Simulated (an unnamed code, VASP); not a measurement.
# HfZn2: VASP beside the unnamed code

```xyz
6
Lattice="0.0000 3.6600 3.6600 3.6600 0.0000 3.6600 3.6600 3.6600 0.0000" Properties=species:S:1:pos:R:3 pbc="T T T"
Hf    3.6600    3.6600    3.6600
Hf    5.4900    5.4900    5.4900
Zn    0.9150    0.9150    0.9150
Zn    0.9150    2.7450    2.7450
Zn    2.7450    2.7450    0.9150
Zn    2.7450    0.9150    2.7450
```

Alike in both runs: task single point; functional PBE; k mesh 7 × 7 × 7; occupations fermi-dirac, width 0.05 eV; no spin polarisation.

|  | VASP | unnamed code |
| --- | --- | --- |
| version | VASP 6.6.1 | unnamed code |
| potentials or method | VASP PAW PBE potentials, release 64 (Hf_pv, Zn), cutoff 520 eV | all-electron LAPW, scalar-relativistic |

The unnamed code gave:

| Quantity | Value |
| --- | --- |
| pressure (GPa) | 1.3 |

Question: Estimate VASP's values.

Answer: Pressure (GPa): 1.5.

The unnamed code ran all-electron here, so the differences hold the error of VASP's frozen core and of both bases.

The runs have no spin-orbit coupling, so splittings on Hf are missing.
